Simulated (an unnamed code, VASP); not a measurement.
# BAs in two plane-wave programs, part 2 of 2

Aim: how closely do two programs agree when they are given the same cell, functional and k mesh?

VASP 6.6.1 and the unnamed code.

So far. Step 2 (VASP: band structure, HSE06): Spin-orbit coupling is off here; it would split degenerate levels, and it lifts a valence top of As p states by about 0.1 eV. Step 4 (Comparison): Among the levels compared (up to four filled and three empty ones at each point), filled levels agree within 14 meV and empty ones within 56 meV.

## Step 5: VASP: band structure, r2SCANh

Level of this step: r2SCANh; plane waves and PAW (B, As) (VASP).

Levels along a path test the potential and the projectors away from the mesh points.

File INCAR:

```
SYSTEM = BAs
PREC = Accurate
ENCUT = 420
EDIFF = 1E-06
NELM = 100
ISMEAR = 0
SIGMA = 0.02
LREAL = .FALSE.
ALGO = Normal
LHFCALC = .TRUE.
AEXX = 0.1
METAGGA = R2SCAN
LASPH = .TRUE.
NBANDS = 10
PRECFOCK = Fast
HFRCUT = -1
LORBIT = 11
LWAVE = .FALSE.
LCHARG = .FALSE.
KPAR = 4
```

File POSCAR:

```
BAs
1.0
    0.0000000000      2.3885000000      2.3885000000
    2.3885000000      0.0000000000      2.3885000000
    2.3885000000      2.3885000000      0.0000000000
B As
1 1
Direct
    0.0000000000      0.0000000000      0.0000000000
    0.2500000000      0.2500000000      0.2500000000
```

File KPOINTS:

```
Automatic mesh
0
Gamma
5 5 5
0 0 0
```

File KPOINTS_OPT:

```
Line mode
6
Line-mode
Reciprocal
  0.00000000   0.00000000   0.00000000 GAMMA
  0.50000000   0.00000000   0.50000000 X

  0.50000000   0.00000000   0.50000000 X
  0.50000000   0.25000000   0.75000000 W

  0.50000000   0.25000000   0.75000000 W
  0.37500000   0.37500000   0.75000000 K

  0.37500000   0.37500000   0.75000000 K
  0.00000000   0.00000000   0.00000000 GAMMA

  0.00000000   0.00000000   0.00000000 GAMMA
  0.50000000   0.50000000   0.50000000 L

  0.50000000   0.50000000   0.50000000 L
  0.62500000   0.25000000   0.62500000 U

  0.62500000   0.25000000   0.62500000 U
  0.50000000   0.25000000   0.75000000 W

  0.50000000   0.25000000   0.75000000 W
  0.50000000   0.50000000   0.50000000 L

  0.50000000   0.50000000   0.50000000 L
  0.37500000   0.37500000   0.75000000 K

  0.62500000   0.25000000   0.62500000 U
  0.50000000   0.00000000   0.50000000 X
```

The projector-augmented-wave data sets are B and As (PBE family, release 64).

Command:

```console
$ mpirun -np 4 vasp_std
```

Numbers of over 12 decimals in the logs are rounded to 6 here.

Log:

```text
[banner, memory and clock lines left out]
running    4 mpi-ranks, on    1 nodes
[...]
|                                                                             |
|               ----> ADVICE to this user running VASP <----                  |
|                                                                             |
|     You enforced a specific xc type in the INCAR file but a different       |
|     [... a line on the potential file left out ...]
|     I HOPE YOU KNOW WHAT YOU ARE DOING!                                     |
|                                                                             |

 LDA part: xc-table for (None), standard interpolation
 found WAVECAR, reading the header
 POSCAR, INCAR and KPOINTS ok, starting setup
[...]
HFRCUT set to (new)   9.334170
 reading WAVECAR
 the WAVECAR file was read successfully
 initial charge from wavefunction
 entering main loop
       N       E                     dE             d eps       ncg     rms          rms(c)
[...]
DAV:   6    -0.222517975003E+02    0.83014E-05   -0.16976E-06   214   0.131E-02    0.118E-01
DAV:   7    -0.222517942876E+02    0.32127E-05   -0.72875E-07   130   0.835E-03    0.681E-02
DAV:   8    -0.222517930578E+02    0.12298E-05   -0.27897E-07   114   0.550E-03    0.394E-02
DAV:   9    -0.222517925803E+02    0.47744E-06   -0.88529E-08   112   0.316E-03
   1 F= -.22251793E+02 E0= -.22251793E+02  d E =-.204091E-16
 Start KPOINTS_OPT (optional k-point list driver)
k-point batch [1-10\60]
       N       E                     dE             ncg
DAV:   1     0.156933865658E+03   -0.22045E+04      200
DAV:   2    -0.731279388154E+02   -0.23006E+03      302
DAV:   3    -0.812167415001E+02   -0.80888E+01      246
DAV:   4    -0.812563326702E+02   -0.39591E-01      258
DAV:   5    -0.812564762558E+02   -0.14359E-03      254
DAV:   6    -0.812564764152E+02   -0.15938E-06      254
[...]
k-point batch [51-60\60]
       N       E                     dE             ncg
DAV:   1     0.525952954579E+02   -0.31537E+04      200
DAV:   2    -0.146941403205E+03   -0.19954E+03      262
DAV:   3    -0.153701233592E+03   -0.67598E+01      254
DAV:   4    -0.153739710717E+03   -0.38477E-01      270
DAV:   5    -0.153739784070E+03   -0.73354E-04      246
DAV:   6    -0.153739784149E+03   -0.78801E-07      270
```

OUTCAR, selected parts (step 5):

```text
 POSITION                                       TOTAL-FORCE (eV/Angst)
 -----------------------------------------------------------------------------------
      0.00000      0.00000      0.00000        -0.000000     -0.000000     -0.000000
      1.19425      1.19425      1.19425         0.000000      0.000000      0.000000
 -----------------------------------------------------------------------------------
    total drift:                                0.000000     -0.000000      0.000001

  FREE ENERGIE OF THE ION-ELECTRON SYSTEM (eV)
  ---------------------------------------------------
  free  energy   TOTEN  =       -22.2517925803 eV

  energy  without entropy=      -22.2517925803  energy(sigma->0) =      -22.25179258

[... 2 parts as in an earlier step ...]

[... 1 further part left out ...]
[key lines of the parts left out:]
E-fermi :   5.8706
```

The k-mesh is coarse for unscreened exact exchange, which converges slowly with it.

## Step 6: unnamed code: band structure, r2SCANh

The same cell, functional, mesh and smearing now go to the unnamed code, which takes its cutoff from its data sets.

File input.yaml:

```yaml
crystal:
  lattice:
    - [0.0, 2.3885, 2.3885]
    - [2.3885, 0.0, 2.3885]
    - [2.3885, 2.3885, 0.0]
  atoms:
    - { symbol: B, position: [0.0, 0.0, 0.0] }
    - { symbol: As, position: [0.25, 0.25, 0.25] }
hamiltonian:
  xc: r2scanh
  pseudopotentials: { kind: paw }
kpoints:
  mp_grid: { grid: [5, 5, 5] }
  band_path:
    path:
      - [0.0, 0.0, 0.0]
      - [0.4, 0.0, 0.4]
      - [0.5, 0.0, 0.5]
      - [0.5, 0.2, 0.7]
      - [0.4, 0.35, 0.75]
      - [0.15, 0.15, 0.3]
      - [0.2, 0.2, 0.2]
      - [0.55, 0.4, 0.55]
      - [0.6, 0.25, 0.65]
      - [0.5, 0.25, 0.75]
      - [0.5, 0.5, 0.5]
      - [0.375, 0.375, 0.75]
      - [0.5, 0.0, 0.5]
    npoints: 1
scf:
  occupations: { method: gaussian, width: 0.02 }
  n_extra_bands: 7
output:
  forces: true
  stress: true
  eigenvalues: true
```

Command:

```console
$ dft run input.yaml --threads 4 --pin off --max-ram 9216MiB --backend cpu --events-out ev --progress --plain --runs-dir out
```

Log:

```text
[...]
Crystal: 2 atoms, lattice volume = 27.252 Å³
Basis set: ecut = 500 eV, 701 PW (Γ), exchange–correlation on 100×100×100 points (64 copies of the dense FFT grid, shifted against one another)
Bands: 16, of which v1, the nominal top of the filled ones, is band 9 counted from 1 (8 counted from 0)
Symmetry: 24 space group operations
[...]
k-points: 10 of 125 (time reversal used)
[...]
--- Band table (eV; the first three rows and the last of 10) ---
  k-point 0: bands = [... 5 lower, -5.9340, 10.7876, 10.7876, 10.7876, 14.7859, 14.7859, 14.7859, 16.5675, ... 3 higher]
  k-point 1: bands = [... 5 lower, -5.2297, 6.6983, 9.8281, 9.8281, 14.8521, 16.0126, 16.0126, 19.2161, ... 3 higher]
  k-point 2: bands = [... 5 lower, -3.3893, 2.1403, 8.9015, 8.9015, 14.3823, 16.4819, 16.4819, 21.0140, ... 3 higher]
  k-point 9: bands = [... 5 lower, -1.8615, 2.3837, 4.8611, 6.2731, 16.1596, 17.1102, 17.9043, 21.8374, ... 3 higher]
[key lines of the parts left out:]
Free energy (F): -5020.958699 eV
Fermi energy:    11.716431 eV
P = ⅓ Tr σ = -0.1373 GPa (-1.373 kbar)
```

Elapsed: 17 s, on 4 threads of Intel Xeon Platinum 8488C (Sapphire Rapids), shared host; peak memory 0.82 GiB; 56 s of CPU time.

## Step 7: Comparison

What differs besides the data sets and the points named for the pairs above, as far as they apply: the cutoff is 500 eV in the unnamed code and 420 eV in VASP. Total energies have different zeros and are not compared.

The two programs side by side:

```csv
quantity,unnamed code,VASP,difference
gap over the path points (eV),1.858,1.867,-0.010
```

Levels at points of the path, from each program's valence-band top (eV; 3 filled, then empty):

| k (reciprocal lattice) | unnamed code | VASP |
| --- | --- | --- |
| 0.000 0.000 0.000 | 0.00 0.00 0.00 4.00 4.00 4.00 | 0.00 0.00 0.00 4.00 4.00 4.00 |
| 0.400 0.000 0.400 | -8.04 -4.22 -4.22 1.86 3.02 11.89 | -8.03 -4.21 -4.21 1.87 3.04 11.85 |
| 0.500 0.000 0.500 | -9.41 -4.46 -4.46 2.10 2.19 12.99 | -9.40 -4.45 -4.45 2.12 2.20 12.95 |
| 0.500 0.200 0.700 | -8.99 -5.80 -5.54 5.46 5.86 8.97 | -8.98 -5.79 -5.52 5.45 5.86 8.96 |
| 0.400 0.350 0.750 | -8.99 -6.41 -3.99 3.04 6.61 10.21 | -8.98 -6.40 -3.98 3.05 6.61 10.19 |
| 0.150 0.150 0.300 | -4.42 -3.11 -0.78 4.89 5.15 6.04 | -4.41 -3.10 -0.77 4.89 5.15 6.04 |
| 0.200 0.200 0.200 | -4.09 -0.96 -0.96 4.07 5.22 5.22 | -4.08 -0.95 -0.95 4.08 5.22 5.22 |
| 0.550 0.400 0.550 | -9.32 -3.90 -2.58 4.08 6.25 6.89 | -9.31 -3.89 -2.57 4.09 6.25 6.88 |
| 0.600 0.250 0.650 | -8.99 -6.41 -3.99 3.04 6.61 10.21 | -8.98 -6.40 -3.98 3.05 6.61 10.19 |
| 0.500 0.250 0.750 | -8.93 -5.94 -5.63 6.28 7.14 7.77 | -8.92 -5.93 -5.62 6.27 7.14 7.76 |

Among the levels compared (up to four filled and three empty ones at each point), filled levels agree within 16 meV and empty ones within 41 meV.

## Step 8: What came out

```
difference in gap over the path points (band structure, HSE06)   : -0.0084 eV
difference in gap over the path points (band structure, r2SCANh) : -0.0097 eV
```

What this shows: The difference in gap over the path points is -0.0097 eV (band structure, r2SCANh), within the 0.08 eV picked in this series as the mark of a large difference. How closely two codes agree says nothing of how well the functional describes the real material.

[Lines on the potential files, build, host, timing and source positions are cut from VASP's logs without a mark.]

[Logs are printed without paths, hosts, clocks, repeated set-up lines and the standing remarks that a program may print on its own settings, such as how far it seeks lower states.]

[Hosts, paths, dates, database ids (printed as entryN), source tags and the programs' standing remarks are cut or masked in the printed files.]
